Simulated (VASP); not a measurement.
# Ca2ZnAs2H4O10 (P-1) in VASP: electric field gradients with r2SCAN

Aim: the electric field gradients of Ca2ZnAs2H4O10 with r2SCAN.

All numbers are computed with VASP 6.6.1; they aren't measurements. Logs are shortened: lines on timing, memory, paths and dates and some standing lists are left out, and cuts for length are marked.

## Step 1: The cell of the first run

The typed cell holds 19 atoms: a = 5.678 Å, b = 5.955 Å, c = 7.130 Å, α = 108.61°, β = 97.23°, γ = 109.64°.

## Step 2: Electric field gradients, r2SCAN

File POSCAR:

```
Ca2ZnAs2H4O10
1.0
    5.6780360000      0.0000000000      0.0000000000
   -2.0013360000      5.6084140000      0.0000000000
   -0.8970940000     -2.7357760000      6.5231300000
Ca Zn H As O
2 1 4 2 10
Direct
    0.1475900000      0.2941650000      0.7629860000
    0.8524100000      0.7058350000      0.2370140000
    0.5000000000      0.0000000000      0.0000000000
    0.4247910000      0.8423140000      0.3054790000
    0.5752090000      0.1576860000      0.6945210000
    0.6574990000      0.1263390000      0.3957490000
    0.3425010000      0.8736610000      0.6042510000
    0.1745480000      0.3382650000      0.2475120000
    0.8254520000      0.6617350000      0.7524880000
    0.9043130000      0.2458290000      0.0495640000
    0.0956870000      0.7541710000      0.9504360000
    0.4213960000      0.0445740000      0.7278030000
    0.5786040000      0.9554260000      0.2721970000
    0.2214860000      0.6539720000      0.3860090000
    0.7785140000      0.3460280000      0.6139910000
    0.1411100000      0.1577390000      0.3928310000
    0.8588900000      0.8422610000      0.6071690000
    0.4277400000      0.3479920000      0.1321030000
    0.5722600000      0.6520080000      0.8678970000
```

File INCAR.step1:

```
PREC     = Accurate       # precision mode
ENCUT    = 520            # plane-wave cutoff, eV
ISMEAR   = -1             # smearing method
SIGMA    = 0.02           # smearing width, eV
LREAL    = Auto         
LASPH    = True           # aspherical terms in the spheres
NELM     = 100            # most SCF steps
NBANDS   = 68             # bands
GGA      = PE             # functional
ALGO     = Normal         # electronic algorithm
EDIFF    = 1E-4           # SCF threshold, eV
LWAVE    = True           # write WAVECAR
LCHARG   = False          # write CHGCAR
```

File INCAR.step2:

```
PREC     = Accurate       # precision mode
ENCUT    = 520            # plane-wave cutoff, eV
EDIFF    = 1E-8           # SCF threshold, eV
ISMEAR   = -1             # smearing method
SIGMA    = 0.02           # smearing width, eV
LREAL    = Auto         
LASPH    = True           # aspherical terms in the spheres
NELM     = 100            # most SCF steps
ALGO     = Normal         # electronic algorithm
ISIF     = 2              # what is computed and relaxed
LWAVE    = False          # write WAVECAR
LCHARG   = False          # write CHGCAR
METAGGA  = R2SCAN         # meta-GGA
LMIXTAU  = True         
LEFG     = True         
NBANDS   = 68             # bands
ISTART   = 1
```

File KPOINTS:

```
Automatic mesh
0
Gamma
  5 5 4
```

Potentials or basis: VASP PAW PBE potentials, release 64 (Ca_sv, Zn, H, As, O).

Launch:

```sh
$ cat potpaw_PBE.64/Ca_sv/POTCAR potpaw_PBE.64/Zn/POTCAR potpaw_PBE.64/H/POTCAR potpaw_PBE.64/As/POTCAR potpaw_PBE.64/O/POTCAR > POTCAR
$ cp INCAR.step1 INCAR
$ mpirun -np 1 vasp_std > vasp.out
$ cp INCAR.step2 INCAR
$ mpirun -np 1 vasp_std > vasp.out
```

OUTCAR:

```text
PREC = Accurate
   ENCUT = 520
   EDIFF = 1E-8
   ISMEAR = -1
   LREAL = Auto
   LASPH = True
   NELM = 100
   ISIF = 2
   METAGGA = R2SCAN
   ISTART = 1

 ion  position               nearest neighbor table
   1  0.148  0.294  0.763-  15 2.39  17 2.41  19 2.45  12 2.47  16 2.49
   2  0.852  0.706  0.237-  14 2.39  16 2.41  18 2.45  13 2.47  17 2.49
   3  0.500  0.000  0.000-  12 2.06  13 2.06  10 2.18  11 2.18  18 2.18  19 2.18
   4  0.425  0.842  0.305-  13 1.02
   5  0.575  0.158  0.695-  12 1.02
   6  0.657  0.126  0.396-  13 1.02
   7  0.343  0.874  0.604-  12 1.02
   8  0.175  0.338  0.248-  16 1.70  14 1.73  18 1.74  10 1.74
   9  0.825  0.662  0.752-  17 1.70  15 1.73  19 1.74  11 1.74
  10  0.904  0.246  0.050-   8 1.74   3 2.18
  11  0.096  0.754  0.950-   9 1.74   3 2.18
  12  0.421  0.045  0.728-   5 1.02   7 1.02   3 2.06   1 2.47
  13  0.579  0.955  0.272-   4 1.02   6 1.02   3 2.06   2 2.47
  14  0.221  0.654  0.386-   8 1.73   2 2.39
  15  0.779  0.346  0.614-   9 1.73   1 2.39
  16  0.141  0.158  0.393-   8 1.70   2 2.41   1 2.49
  17  0.859  0.842  0.607-   9 1.70   1 2.41   2 2.49
  18  0.428  0.348  0.132-   8 1.74   3 2.18   2 2.45
  19  0.572  0.652  0.868-   9 1.74   3 2.18   1 2.45

  LATTYP: Found a triclinic cell.
 ALAT       =     5.9548008682
 B/A-ratio  =     2.1120446145
 C/A-ratio  =     1.2921380262
 COS(alpha) =     0.0111248948
 COS(beta)  =     0.4782249096
 COS(gamma) =     0.8061073401

  Lattice vectors:

 A1 = (  -2.0013360000,   5.6084140000,   0.0000000000)
 A2 = (  -6.7822780000,   8.3441900000,  -6.5231300000)
 A3 = (  -2.8984300000,   2.8726380000,   6.5231300000)

Analysis of symmetry for initial positions (statically):
=====================================================================
 Subroutine PRICEL returns:
 Original cell was already a primitive cell.

 Routine SETGRP: Setting up the symmetry group for a
 triclinic supercell.

 Subroutine GETGRP returns: Found  2 space group operations
 (whereof  2 operations were pure point group operations)
 out of a pool of  2 trial point group operations.

The static configuration has the point symmetry S_2 .

Analysis of symmetry for dynamics (positions and initial velocities):
=====================================================================
 Subroutine PRICEL returns:
 Original cell was already a primitive cell.

 Routine SETGRP: Setting up the symmetry group for a
 triclinic supercell.

 Subroutine GETGRP returns: Found  2 space group operations
 (whereof  2 operations were pure point group operations)
 out of a pool of  2 trial point group operations.

The dynamic configuration has the point symmetry S_2 .

 Subroutine INISYM returns: Found  2 space group operations
 (whereof  2 operations are pure point group operations),
 and found     1 'primitive' translations

----------------------------------------------------------------------------------------

                                     Primitive cell

  volume of cell :     207.7276

  direct lattice vectors                    reciprocal lattice vectors
     5.678036000  0.000000000  0.000000000     0.176117235  0.062846602  0.050578164
    -2.001336000  5.608414000  0.000000000     0.000000000  0.178303528  0.074779824
    -0.897094000 -2.735776000  6.523130000     0.000000000  0.000000000  0.153300639

  length of vectors
     5.678036000  5.954800868  7.130250554     0.193714033  0.193349864  0.153300639

  position of ions in fractional coordinates (direct lattice)
     0.147590000  0.294165000  0.762986000
     0.852410000  0.705835000  0.237014000
     0.500000000  0.000000000  0.000000000
     0.424791000  0.842314000  0.305479000
     0.575209000  0.157686000  0.694521000
     0.657499000  0.126339000  0.395749000
[... 11 lines left out ...]
     0.427740000  0.347992000  0.132103000
     0.572260000  0.652008000  0.867897000

  ion indices of the primitive-cell ions
   primitive index   ion index
                 1           1
                 2           2
[... 85 lines left out ...]
   LSORBIT =      F    spin-orbit coupling
   LASPH  =      T    aspherical Exc in radial PAW
   ENCUT  =  520.0 eV  38.22 Ry    6.18 a.u.  10.56 11.07 13.26*2*pi/ulx,y,z
   NELM   =    100;   NELMIN=  2; NELMDL=  0     # of ELM steps
   EDIFF  = 0.1E-07   stopping-criterion for ELM
   LREAL  =      T    real-space projection
   EDIFFG = 0.1E-06   stopping-criterion for IOM
   NSW    =      0    number of steps for IOM
   IBRION =     -1    ionic relax: 0-MD 1-quasi-New 2-CG
   NFREE  =      0    steps in history (QN), initial steepest desc. (CG)
   ISIF   =      2    stress and relaxation
   ISYM   =      2    0-nonsym 1-usesym 2-fastsym
   POTIM  = 0.5000    time-step for ionic-motion
   TEBEG  =    0.0;   TEEND  =   0.0 temperature during run
   PSTRESS=    0.0 pullay stress
   NELECT =     106.0000    total number of electrons
   NUPDOWN=      -1.0000    fix difference up-down
   EMIN   =  10.00;   EMAX   =-10.00  energy-range for DOS
   EFERMI =   0.00;   METHOD = LEGACY
   ISMEAR =    -1;   SIGMA  =   0.02  broadening in eV -4-tet -1-fermi 0-gaus
   EFERMI_NEDOS =   21; number of points for ismear=-14 and -15
   IALGO  =     38    algorithm
   IMIX   =      4    mixing-type and parameters
     AMIX     =   0.40;   BMIX     =  1.00
     AMIX_MAG =   1.60;   BMIX_MAG =  1.00
  volume/ion in A,a.u.               =      10.93        73.78
  Fermi-wavevector in a.u.,A,eV,Ry     =   1.308214  2.472166 23.285326  1.711423
  Thomas-Fermi vector in A             =   2.438896
   LORBIT       =      0    0 simple, 1 ext, 2 COOP (PROOUT), +10 PAW based schemes
   METAGGA = R2SCAN    functional components
   LHFCALC =     F    Hartree Fock is set to
   AEXX    =    0.0000 exact exchange contribution
   IVDW    =     0    specifies the selected vdW correction
   LEPSILON=     F    determine dielectric tensor
   LRPA    =     F    only Hartree local field effects (RPA)
 non-spin polarized calculation
  energy-cutoff  :      520.00
  volume of cell :      207.73
 maximum number of plane-waves:      5623
 NGX is ok and might be reduce to    42
   NGX = 21   NGY = 23   NGZ = 27

 number of electron     105.9999990 magnetization

 Free energy of the ion-electron system (eV)
  ---------------------------------------------------
  ext. energy  EPLUGINS =         0.00000000
  ---------------------------------------------------
  free energy    TOTEN  =      -160.93128514 eV

  energy without entropy =     -160.93128514  energy(sigma->0) =     -160.93128514

 E-fermi :   1.2173     XC(G=0): -10.5054

 val. band max:        0.6650319508   @ k =   0.0000   0.4000   0.5000
 cond. band min:       4.6326722324   @ k =   0.0000   0.0000   0.0000
 fundamental gap:      3.9676402816
 Fermi energy:         1.2173236594

 k-point     1 :       0.0000    0.0000    0.0000
  band No.  band energies     occupation
      1     -38.6433      2.00000
      2     -38.6380      2.00000
      3     -19.9251      2.00000
      4     -19.5906      2.00000
      5     -19.1972      2.00000
      6     -19.1740      2.00000
[... 1621 lines left out ...]
     64       9.3654      0.00000
     65       9.5680      0.00000

 [... further k-points ...]

 [bands above 65 left out]

------------------------ aborting loop because EDIFF is reached ----------------------------------------

  FORCE on cell =-STRESS in cart. coord.  units (eV):
  Direction    XX          YY          ZZ          XY          YZ          ZX
  --------------------------------------------------------------------------------------
  -------------------------------------------------------------------------------------
  Total       -7.1181248     -7.0290098     -7.4507456      0.0552101      0.7481678      0.3732011
  in kB      -54.9012130    -54.2138802    -57.4666761      0.4258290      5.7705255      2.8784540
  external PRESSURE =     -55.5272564 kB  Pullay stress =       0.0000000 kB

 VOLUME and BASIS-vectors are now :
 -----------------------------------------------------------------------------
  energy-cutoff  :      520.00
  volume of cell :      207.73
      direct lattice vectors                 reciprocal lattice vectors
     5.678036000  0.000000000  0.000000000     0.176117235  0.062846602  0.050578164
    -2.001336000  5.608414000  0.000000000     0.000000000  0.178303528  0.074779824
    -0.897094000 -2.735776000  6.523130000     0.000000000  0.000000000  0.153300639

 POSITION                                       TOTAL-FORCE (eV/Angst)
 -----------------------------------------------------------------------------------
     -0.43517     -0.43756      4.97706         0.060045     -0.072302      0.036585
      3.21478      3.31020      1.54607        -0.060045      0.072302     -0.036585
      2.83902      0.00000      0.00000        -0.000000     -0.000000      0.000000
      0.45218      3.88832      1.99268         0.271149      0.266298     -0.039145
      2.32742     -1.01569      4.53045        -0.271149     -0.266298      0.039145
      3.12543     -0.37412      2.58152        -0.032802     -0.247356     -0.266016
[... 11 lines left out ...]
      1.61377      1.59028      0.86173        -0.577571     -0.252565      0.258119
      1.16584      1.28236      5.66140         0.577571      0.252565     -0.258119
 -----------------------------------------------------------------------------------
    total drift:                                0.000000      0.000000     -0.000000

  FREE ENERGIE OF THE ION-ELECTRON SYSTEM (eV)
  ---------------------------------------------------
  free  energy   TOTEN  =      -160.9312851423 eV

  energy  without entropy=     -160.9312851423  energy(sigma->0) =     -160.93128514

 Electric field gradients (V/A^2)
---------------------------------------------------------------------
 ion       V_xx      V_yy      V_zz      V_xy      V_xz      V_yz
---------------------------------------------------------------------
   1     -16.729     4.549    12.180    -0.152   -10.643    -9.159
   2     -16.729     4.549    12.180    -0.152   -10.643    -9.159
   3      14.377     9.081   -23.458     9.213    -5.218    27.052
   4       4.006     5.552    -9.557    17.704    -5.105    -3.366
   5       4.006     5.552    -9.557    17.704    -5.105    -3.366
   6     -12.260     2.644     9.616     1.543    -0.430    16.467
[... 11 lines left out ...]
  18      81.402   -50.719   -30.684    31.152   -80.971   -11.838
  19      81.402   -50.719   -30.684    31.152   -80.971   -11.838
---------------------------------------------------------------------

 Electric field gradients after diagonalization (V/A^2)
 (convention: |V_zz| > |V_xx| > |V_yy|)
----------------------------------------------------------------------
 ion       V_xx      V_yy      V_zz     asymmetry (V_yy - V_xx)/ V_zz
----------------------------------------------------------------------
   1      20.451     0.163   -20.615       0.984
   2      20.451     0.163   -20.615       0.984
   3      26.994    13.283   -40.277       0.340
   4     -13.556   -10.018    23.574       0.150
   5     -13.556   -10.018    23.574       0.150
   6     -13.153    -9.821    22.973       0.145
[... 11 lines left out ...]
  18     -74.004   -55.893   129.897       0.139
  19     -74.004   -55.893   129.897       0.139
----------------------------------------------------------------------

           NMR quadrupolar parameters

 Cq : quadrupolar parameter    Cq=e*Q*V_zz/h
 eta: asymmetry parameters     (V_yy - V_xx)/ V_zz
 Q  : nuclear electric quadrupole moment in mb (millibarn)
----------------------------------------------------------------------
 ion       Cq(MHz)       eta       Q (mb)
----------------------------------------------------------------------
   1      -0.050       0.984       1.000
   2      -0.050       0.984       1.000
   3      -0.097       0.340       1.000
   4       0.057       0.150       1.000
   5       0.057       0.150       1.000
   6       0.056       0.145       1.000
[... 11 lines left out ...]
  18       0.314       0.139       1.000
  19       0.314       0.139       1.000
----------------------------------------------------------------------
```

It took 1.8 h on 1 thread of Intel Xeon Platinum 8375C at 2.90GHz (Ice Lake), shared host; peak memory 0.65 GiB.

What came out:

```
Free energy            : -160.9313 eV
Pressure               : -5.6 GPa
Largest force          : 0.685 eV/Å
Band gap on the k mesh : 3.97 eV, indirect (least direct gap 4.21 eV)
```

Forces on the atoms (eV/Å):
```
Ca   0.060 -0.072  0.037
Ca  -0.060  0.072 -0.037
Zn   0.000  0.000  0.000
H    0.271  0.266 -0.039
H   -0.271 -0.266  0.039
H   -0.033 -0.247 -0.266
H    0.033  0.247  0.266
As  -0.003  0.181 -0.087
As   0.003 -0.181  0.087
O    0.392 -0.126  0.446
O   -0.392  0.126 -0.446
O    0.282  0.053 -0.217
O   -0.282 -0.053  0.217
O    0.176 -0.525 -0.398
O   -0.176  0.525  0.398
O   -0.041  0.580 -0.363
O    0.041 -0.580  0.363
O   -0.578 -0.253  0.258
O    0.578  0.253 -0.258
```

Electric field gradients, principal values (V/Å²):
```csv
atom,least,middle,greatest (by size)
1 Ca,0.163,20.451,-20.615
2 Ca,0.163,20.451,-20.615
3 Zn,13.283,26.994,-40.277
4 H,-10.018,-13.556,23.574
5 H,-10.018,-13.556,23.574
6 H,-9.821,-13.153,22.973
7 H,-9.821,-13.153,22.973
8 As,12.677,32.528,-45.205
9 As,12.677,32.528,-45.205
10 O,-50.941,-79.269,130.210
11 O,-50.941,-79.269,130.210
12 O,13.553,89.084,-102.637
13 O,13.553,89.084,-102.637
14 O,-55.525,-72.450,127.975
15 O,-55.525,-72.450,127.975
16 O,-58.720,-88.062,146.782
17 O,-58.720,-88.062,146.782
18 O,-55.893,-74.004,129.897
19 O,-55.893,-74.004,129.897
```

Caveat: without QUAD_EFG the Cq values of the log hold for a quadrupole moment of 1 mb, not for the nuclei; the PAW data sets were made with another functional, which shifts forces and pressure a little.
